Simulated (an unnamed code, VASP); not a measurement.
## Cross-check of CdCl2 between VASP and the unnamed code

Wanted: the spread between two codes on one cell, functional and k mesh. The cell comes out of the VASP series on this material, whose earlier steps may have relaxed, scaled or displaced it; both programs get it as it stands.

Main program and level: unnamed code; plane waves, with VASP 6.6.1 beside it; band structure at HSE06.

## 1. Set-up

Symmetry: R-3m, No. 166, trigonal system. Conventional cell: a = 3.850 Å, b = 3.850 Å, c = 17.460 Å, α = 90.00°, β = 90.00°, γ = 120.00°. Nearest to Cd lie 6 Cl at 2.63 Å. Cl has 3 Cd at 2.63 Å nearest. Farther neighbours and most contacts between anions are not listed.

## 2. The unnamed code: band structure, HSE06

The unnamed code runs on its default PAW (the set named soft_2) files.

Levels along a path test the potential and the projectors away from the mesh points.

Contents of input.yaml:

```yaml
crystal:
  lattice:
    - [1.925000042, 1.111399293, 5.82]
    - [-1.925000042, 1.111399293, 5.82]
    - [0.0, -2.222798585, 5.82]
  atoms:
    - { symbol: Cd, position: [0.0, 0.0, 0.0] }
    - { symbol: Cl, position: [0.2525217022, 0.2525217022, 0.2525217022] }
    - { symbol: Cl, position: [0.7474782978, 0.7474782978, 0.7474782978] }
hamiltonian:
  xc: { exchange: pbe, correlation: pbe, exx: { coeff: 0.25, omega: 0.2 } }
  pseudopotentials: { kind: paw }
kpoints:
  mp_grid: { grid: [4, 4, 4] }
  band_path:
    path:
      - [0.0, 0.0, 0.0]
      - [0.42857, 0.0, 0.0]
      - [0.5, 0.10913, -0.10913]
      - [0.67658, 0.5, 0.32342]
      - [0.42857, 0.42857, 0.42857]
      - [0.0, 0.0, 0.0]
      - [0.29613, 0.0, -0.29613]
      - [0.54415, 0.45585, 0.0]
      - [0.5, 0.5, 0.0]
      - [0.56622, 0.56622, 0.08185]
      - [0.61037, 0.61037, 0.27927]
      - [0.5, 0.0, 0.0]
      - [0.80902, 0.34549, 0.34549]
    npoints: 1
scf:
  occupations: { method: gaussian, width: 0.02 }
  n_extra_bands: 7
output:
  forces: true
  stress: true
  eigenvalues: true
```

Run with:

```bash
> dft run input.yaml --threads 4 --pin off --max-ram 9216MiB --backend cpu --events-out ev --progress --plain --runs-dir out
```

Numbers of over 12 decimals in the logs are rounded to 6 here.

The program printed:

```text
Warning: output.stress: scf.convergence.dr2_threshold = 1e-7 eV (the SCF's general default) is looser than the 3e-10 eV advised for a printed stress (1e-10 eV for each atom of the cell: 3). What an SCF threshold leaves in a stress goes as its square root, and in the free energy as the threshold itself, and one threshold admits the most on a small cell: [figures from the program's tests cut] Set scf.convergence.dr2_threshold to 3e-10 eV or tighter. The threshold is an SCF's pass mark: one that does not reach it within its budget of iterations ends unconverged, or closes short of it on a stop that the run arms, and scf.convergence.dr2_threshold's page says what that costs each kind of run
Warning: output.stress: scf.exx.energy_threshold = 1e-6 eV is looser than the 3e-8 eV advised for a stress under a hybrid functional (1e-8 eV for each atom of the cell: 3). Every SCF of the exchange loop can meet its threshold on dr2 while the loop round them stops early: no threshold on dr2 bounds what that leaves in the stress. Set scf.exx.energy_threshold to 3e-8 eV or tighter. The threshold is the loop's pass mark: a loop that does not reach it within its budget of cycles ends unconverged, and scf.exx.energy_threshold's page has the law
basis.fft_grid_basis auto: the FFT boxes are laid along the combinations [[1, 0, -1], [0, 1, -1], [0, 0, 1]] of the cell's own vectors, 3.850, 3.850 and 6.230 Å long. The dense box has 27×27×45 points. Along the cell's own vectors, as sized, it would have 45×45×45, 2.78 times as many. Of the 12 symmetry operations that the crystal satisfies within crystal.symmetry.tolerance (time reversal apart; of a slab, those that [...]
scf.n_extra_bands = 7 over 17 filled bands (N_el = 34.0): the run solves 24 bands
Engine: dft, aarch64-unknown-linux-gnu
Pseudopotentials: kind: paw
Pseudopotential: Cd, paw, valence charge 20, recommended cutoff 420 eV (normal), Cd.paw
Pseudopotential: Cl, paw, valence charge 7, recommended cutoff 420 eV (normal), Cl.paw
Functional definition: unnamed
  parameter a_1 = 0.25
  parameter omega_1 = 0.2/angstrom
  exchange = pbe_x + (-a_1)*pbe_x_sr(omega_1) + a_1*exact_x_sr(omega_1)
  correlation = pbe_c
Crystal: 3 atoms, lattice volume = 74.709 Å³
Basis set: ecut = 420 eV, 1465 PW (Γ), FFT grids on a1−a3, a2−a3, a3, exchange–correlation on 54×54×90 points (8 copies of the dense FFT grid, shifted against one another)
Bands: 24, of which v1, the nominal top of the filled ones, is band 17 counted from 1 (16 counted from 0)
Symmetry: 12 space group operations
Space group: R-3m (ITA 166), of the structure as read, at distance tolerance 4.2e-5 Å
k-points: 13 of 64
Non-local potential: Cd, projectors of the file, l = 0: 3, l = 1: 2, l = 2: 2, l = 3: 1
Non-local potential: Cl, projectors of the file, l = 0: 2, l = 1: 2, l = 2: 2
PAW form: soft (Blöchl's): semilocal exchange-correlation on the pseudo side does not see the compensation charge
PAW frozen core: Cd, regenerated for the run's functional, and the local potential with it (the file was generated under x = pbe(κ = 0.804, μ = 0.219515), c = pbe(β = 0.066725))
PAW frozen core: Cl, regenerated for the run's functional, and the local potential with it (the file was generated under x = pbe(κ = 0.804, μ = 0.219515), c = pbe(β = 0.066725))
PAW one-centre angular grid: Cd, 590 points (default); XC on 64 Gauss nodes
PAW one-centre angular grid: Cl, 110 points (default); XC on 64 Gauss nodes
Initial density: superposition of atomic densities (neutral atoms: chi_scale 0, normalization atom), corrected by the library's trained network
Initial wavefunctions: pseudopotential atomic-orbital guess
Functional: x = pbe(κ = 0.804, μ = 0.219515), c = pbe(β = 0.066725), warm-up for x = pbe(κ = 0.804, μ = 0.219515) + 0.25 (exact − pbe) at short range (hse, ω = 0.2 Å⁻¹), c = pbe(β = 0.066725)
SCF iter   1: F=—  HF=-10416.704922 eV  |F-HF|=—  |Δ(HF+E_count)|=         —  Δρ=9.49e-4  dr2=4.30e-4  ethr=1.77e-3  ⟨swp⟩=2.0  Hψ=2142  notcnv=0
preconditioner: auto → none  [insulator: Δε(μ)=3.536 eV  Ē_g=14.154 eV  σ=0.020 eV  W_gap=1.00  n_scr=22 (ndim 8)  ℏωp=21.9 eV  f_vac=0.137  D(μ)=0.00/eV (n_scr^D=0)]
iter 2 solved again at ethr=4.11e-8 eV; its pass at ethr=1.26e-6 eV (dr2=1.40e-5 eV) is discarded
SCF iter   2: F=-10416.704754 eV  HF=-10416.704736 eV  |F-HF|=1.83e-5  |Δ(HF+E_count)|=   1.86e-4  Δρ=2.22e-4  dr2=1.40e-5  ethr=4.11e-8  ⟨swp⟩=2.2  Hψ=1409  notcnv=0  defer=2
SCF 1 stopped early in 2 iterations: F = -10416.704754 eV  dr2 = 1.40e-5
  greatest PAW one-centre occupation: 1.000 electrons in one spin orbital (limit 2), on the Cd atom at site 0 (counted from 0), in its partial waves of l = 0
Initial density: handed on by an earlier stage of this run
Initial wavefunctions: those handed on with the density
Functional: x = pbe(κ = 0.804, μ = 0.219515) + 0.25 (exact − pbe) at short range (hse, ω = 0.2 Å⁻¹), c = pbe(β = 0.066725)
Exchange kernel: α = 0.2500, screened, ω = 0.2000 Å⁻¹, Wigner–Seitz truncation, v(0) = 1110.6806 eV·Å³, q-mesh 4×4×4, nearest image of the exchange supercell L = 15.40 Å, pair-density grid 24×24×40, without the augmentation charges, whose exchange is taken in its separable form by FFT convolution over the k-point mesh (the finest that the files' search goes to), smooth part of the exact exchange by density-matrix convolution
Frozen-core exchange: fock
SCF iter   1: F=—  HF=-10421.951426 eV  |F-HF|=—  |Δ(HF+E_count)|=         —  Δρ=5.91e-3  dr2=1.91e-2  ethr=4.12e-7  ⟨swp⟩=8.3  Hψ=1570  notcnv=0
preconditioner: auto → none  [insulator: Δε(μ)=4.940 eV  Ē_g=16.293 eV  σ=0.020 eV  W_gap=1.00  n_scr=22 (ndim 8)  ℏωp=21.9 eV  f_vac=0.137  D(μ)=0.00/eV (n_scr^D=0)]
SCF iter   2: F=—  HF=-10421.946632 eV  |F-HF|=—  |Δ(HF+E_count)|=   4.79e-3  Δρ=2.29e-3  dr2=2.77e-3  ethr=4.12e-7  ⟨swp⟩=4.0  Hψ=992  notcnv=0
SCF iter   3: F=—  HF=-10421.955230 eV  |F-HF|=—  |Δ(HF+E_count)|=   8.60e-3  Δρ=1.33e-3  dr2=9.56e-4  ethr=4.12e-7  ⟨swp⟩=4.2  Hψ=984  notcnv=0
SCF iter   4: F=—  HF=-10421.955013 eV  |F-HF|=—  |Δ(HF+E_count)|=   2.17e-4  Δρ=2.44e-4  dr2=3.84e-5  ethr=4.12e-7  ⟨swp⟩=3.0  Hψ=749  notcnv=0
SCF iter   5: F=—  HF=-10421.955125 eV  |F-HF|=—  |Δ(HF+E_count)|=   1.13e-4  Δρ=1.12e-4  dr2=1.02e-5  ethr=7.12e-8  ⟨swp⟩=3.1  Hψ=711  notcnv=0  defer=1
SCF iter   6: F=-10421.955123 eV  HF=-10421.955123 eV  |F-HF|=2.64e-7  |Δ(HF+E_count)|=   2.35e-6  Δρ=2.48e-5  dr2=1.18e-6  ethr=2.79e-8  ⟨swp⟩=3.0  Hψ=607  notcnv=0
SCF 2 stopped early in 6 iterations: F = -10421.955123 eV  dr2 = 1.18e-6
  Residual-converged pass: ⟨swp⟩=3.2  Hψ=738  notcnv=0  max |occ|·‖R‖ = 6.6e-6 eV (tolerance 6.7e-6 eV)  dr2=1.16e-6  dr2_onsite=1.77e-8  max |Δocc| = 0.0e0
  greatest PAW one-centre occupation: 1.001 electrons in one spin orbital (limit 2), on the Cd atom at site 0 (counted from 0), in its partial waves of l = 1
hybrid outer 1: dexx = +1.019e-2 eV, tail = 2.86e-5 eV
Exchange kernel: α = 0.2500, screened, ω = 0.2000 Å⁻¹, Wigner–Seitz truncation, v(0) = 1110.6806 eV·Å³, q-mesh 4×4×4, nearest image of the exchange supercell L = 15.40 Å, pair-density grid 24×24×40, without the augmentation charges, whose exchange is taken in its separable form by FFT convolution over the k-point mesh (the finest that the files' search goes to), smooth part of the exact exchange by density-matrix convolution
Frozen-core exchange: fock
SCF iter   1: F=—  HF=-10421.955144 eV  |F-HF|=—  |Δ(HF+E_count)|=         —  Δρ=4.10e-5  dr2=2.88e-7  ethr=4.21e-7  ⟨swp⟩=4.9  Hψ=786  notcnv=0
preconditioner: auto → none  [insulator: Δε(μ)=4.972 eV  Ē_g=16.281 eV  σ=0.020 eV  W_gap=1.00  n_scr=22 (ndim 8)  ℏωp=21.9 eV  f_vac=0.141  D(μ)=0.00/eV (n_scr^D=0)]
SCF iter   2: F=—  HF=-10421.955144 eV  |F-HF|=—  |Δ(HF+E_count)|=   9.04e-9  Δρ=1.60e-5  dr2=7.85e-8  ethr=7.99e-10  ⟨swp⟩=3.9  Hψ=771  notcnv=0
SCF iter   3: F=—  HF=-10421.955144 eV  |F-HF|=—  |Δ(HF+E_count)|=   5.03e-9  Δρ=4.28e-6  dr2=2.45e-8  ethr=1.83e-10  ⟨swp⟩=3.1  Hψ=636  notcnv=0
SCF iter   4: F=—  HF=-10421.955144 eV  |F-HF|=—  |Δ(HF+E_count)|=   9.95e-8  Δρ=3.26e-6  dr2=9.12e-9  ethr=3.25e-11  ⟨swp⟩=3.7  Hψ=817  notcnv=0  defer=2
SCF iter   5: F=-10421.955144 eV  HF=-10421.955144 eV  |F-HF|=1.09e-10  |Δ(HF+E_count)|=   3.17e-9  Δρ=7.99e-7  dr2=3.20e-10  ethr=2.54e-11  ⟨swp⟩=3.1  Hψ=647  notcnv=0  defer=1
SCF 3 converged in 5 iterations: F = -10421.955144 eV  dr2 = 3.20e-10
  Residual-converged pass: ⟨swp⟩=3.0  Hψ=629  notcnv=0  max |occ|·‖R‖ = 5.4e-7 eV (tolerance 5.4e-7 eV)  dr2=3.17e-10  dr2_onsite=2.85e-11  max |Δocc| = 0.0e0
hybrid outer 2: dexx = +2.397e-7 eV, tail = 2.26e-8 eV, Δε = 2.58e-3 eV (about 8.58e-5 eV left of the loop's levels), ΔF = 1.62e-4 eV/Å (tail 2.09e-4)
NSCF: frozen V_eff on 13 k-points
hybrid SCF converged: 2 outer / 11 inner (+2 warm-up), last move |dexx| = 2.40e-7 eV, tail = 2.26e-8 eV
Stability not checked: this state was not tested for a lower state beside it, because the functional holds exact exchange (a hybrid, or Hartree-Fock), whose exchange loop this test does not read (fock_operator; see scf.lower_state_search)
Free energy (F): -10421.955144 eV
Frozen-core exchange: fock
Harris-Foulkes:  -10421.955144 eV  (|F-HF|=1.09e-10)
Internal energy: -10421.955144 eV  (E = F + TS)
E sigma→0 (E₀):  -10421.955144 eV
Fermi energy:    5.423244 eV
--- Per-component energies (eV) ---
  E_band       = -646.398039
  E_kinetic    = 827.840724
  E_local      = -5041.660947  (includes V_loc(G=0)·N_el)
  E_nonlocal   = 93.172968
  E_hartree    = 2279.481858
  E_xc         = -311.950639
  E_vxc        = -368.760888  (∫ρ·V_xc dr)
  E_exx        = -119.555049  (= α·E_x^exact, valence–valence)
  E_paw        = -5368.774979  (= ΣΔE_a)
  E_vpaw       = -476.845722  (= ΣTr[D̂ρ^β])
  E_aug_tail   = 0.000193  (compensation charges beyond the density's cutoff)
  E_ewald      = -2779.684777
  E_core_change = -0.824497  (= ΣΔE_core)
  E_smearing   = -0.000000  (= −TS)
  E_closure    = 0.000001  (closes the sum)
  Σ components = -10421.955144   (vs F -10421.955144, Δ=-1.82e-12)
--- Forces (eV/Å), atoms counted from 1 ---
  atom   1  Cd     0.00000000    -0.00000000     0.00000000
  atom   2  Cl     0.00000000    -0.00000000    -0.03473949
  atom   3  Cl    -0.00000000     0.00000000     0.03473949
  max |Σ_I F_I| component: 1.77e-30 eV/Å
--- Stress (GPa, compression-positive) ---
        1.480699       0.000000       0.000000
        0.000000       1.480699       0.000000
        0.000000       0.000000       1.556971
  P = ⅓ Tr σ = 1.5061 GPa (15.061 kbar)
--- Band table (eV; the first three rows and the last of 13) ---
  k-point 0: bands = [... 13 lower, 2.2544, 2.7207, 2.7207, 2.7393, 7.9093, 10.4563, 13.4921, 13.4921, ... 3 higher]
  k-point 1: bands = [... 13 lower, 1.6287, 1.8014, 2.6547, 2.6574, 9.3542, 11.6400, 12.7388, 14.3588, ... 3 higher]
  k-point 2: bands = [... 13 lower, 1.3148, 1.3486, 2.2594, 2.6122, 9.5571, 11.7962, 13.9257, 14.2875, ... 3 higher]
  k-point 12: bands = [... 13 lower, 2.1285, 2.1285, 2.8371, 2.8371, 9.0395, 10.5387, 13.8184, 13.8184, ... 3 higher]
```

Wall time 39 s (4 threads of Arm Neoverse V1, shared host); peak memory 1.1 GiB; 2.4 min of CPU time.

(Continued in part 2 of 2.)

[Lines on the potential files, build, host, timing and source positions are cut from VASP's logs without a mark.]

[Logs are printed without paths, hosts, clocks, repeated set-up lines and the standing remarks that a program may print on its own settings, such as how far it seeks lower states.]

[Hosts, paths, dates, database ids (printed as entryN), source tags and the programs' standing remarks are cut or masked in the printed files.]
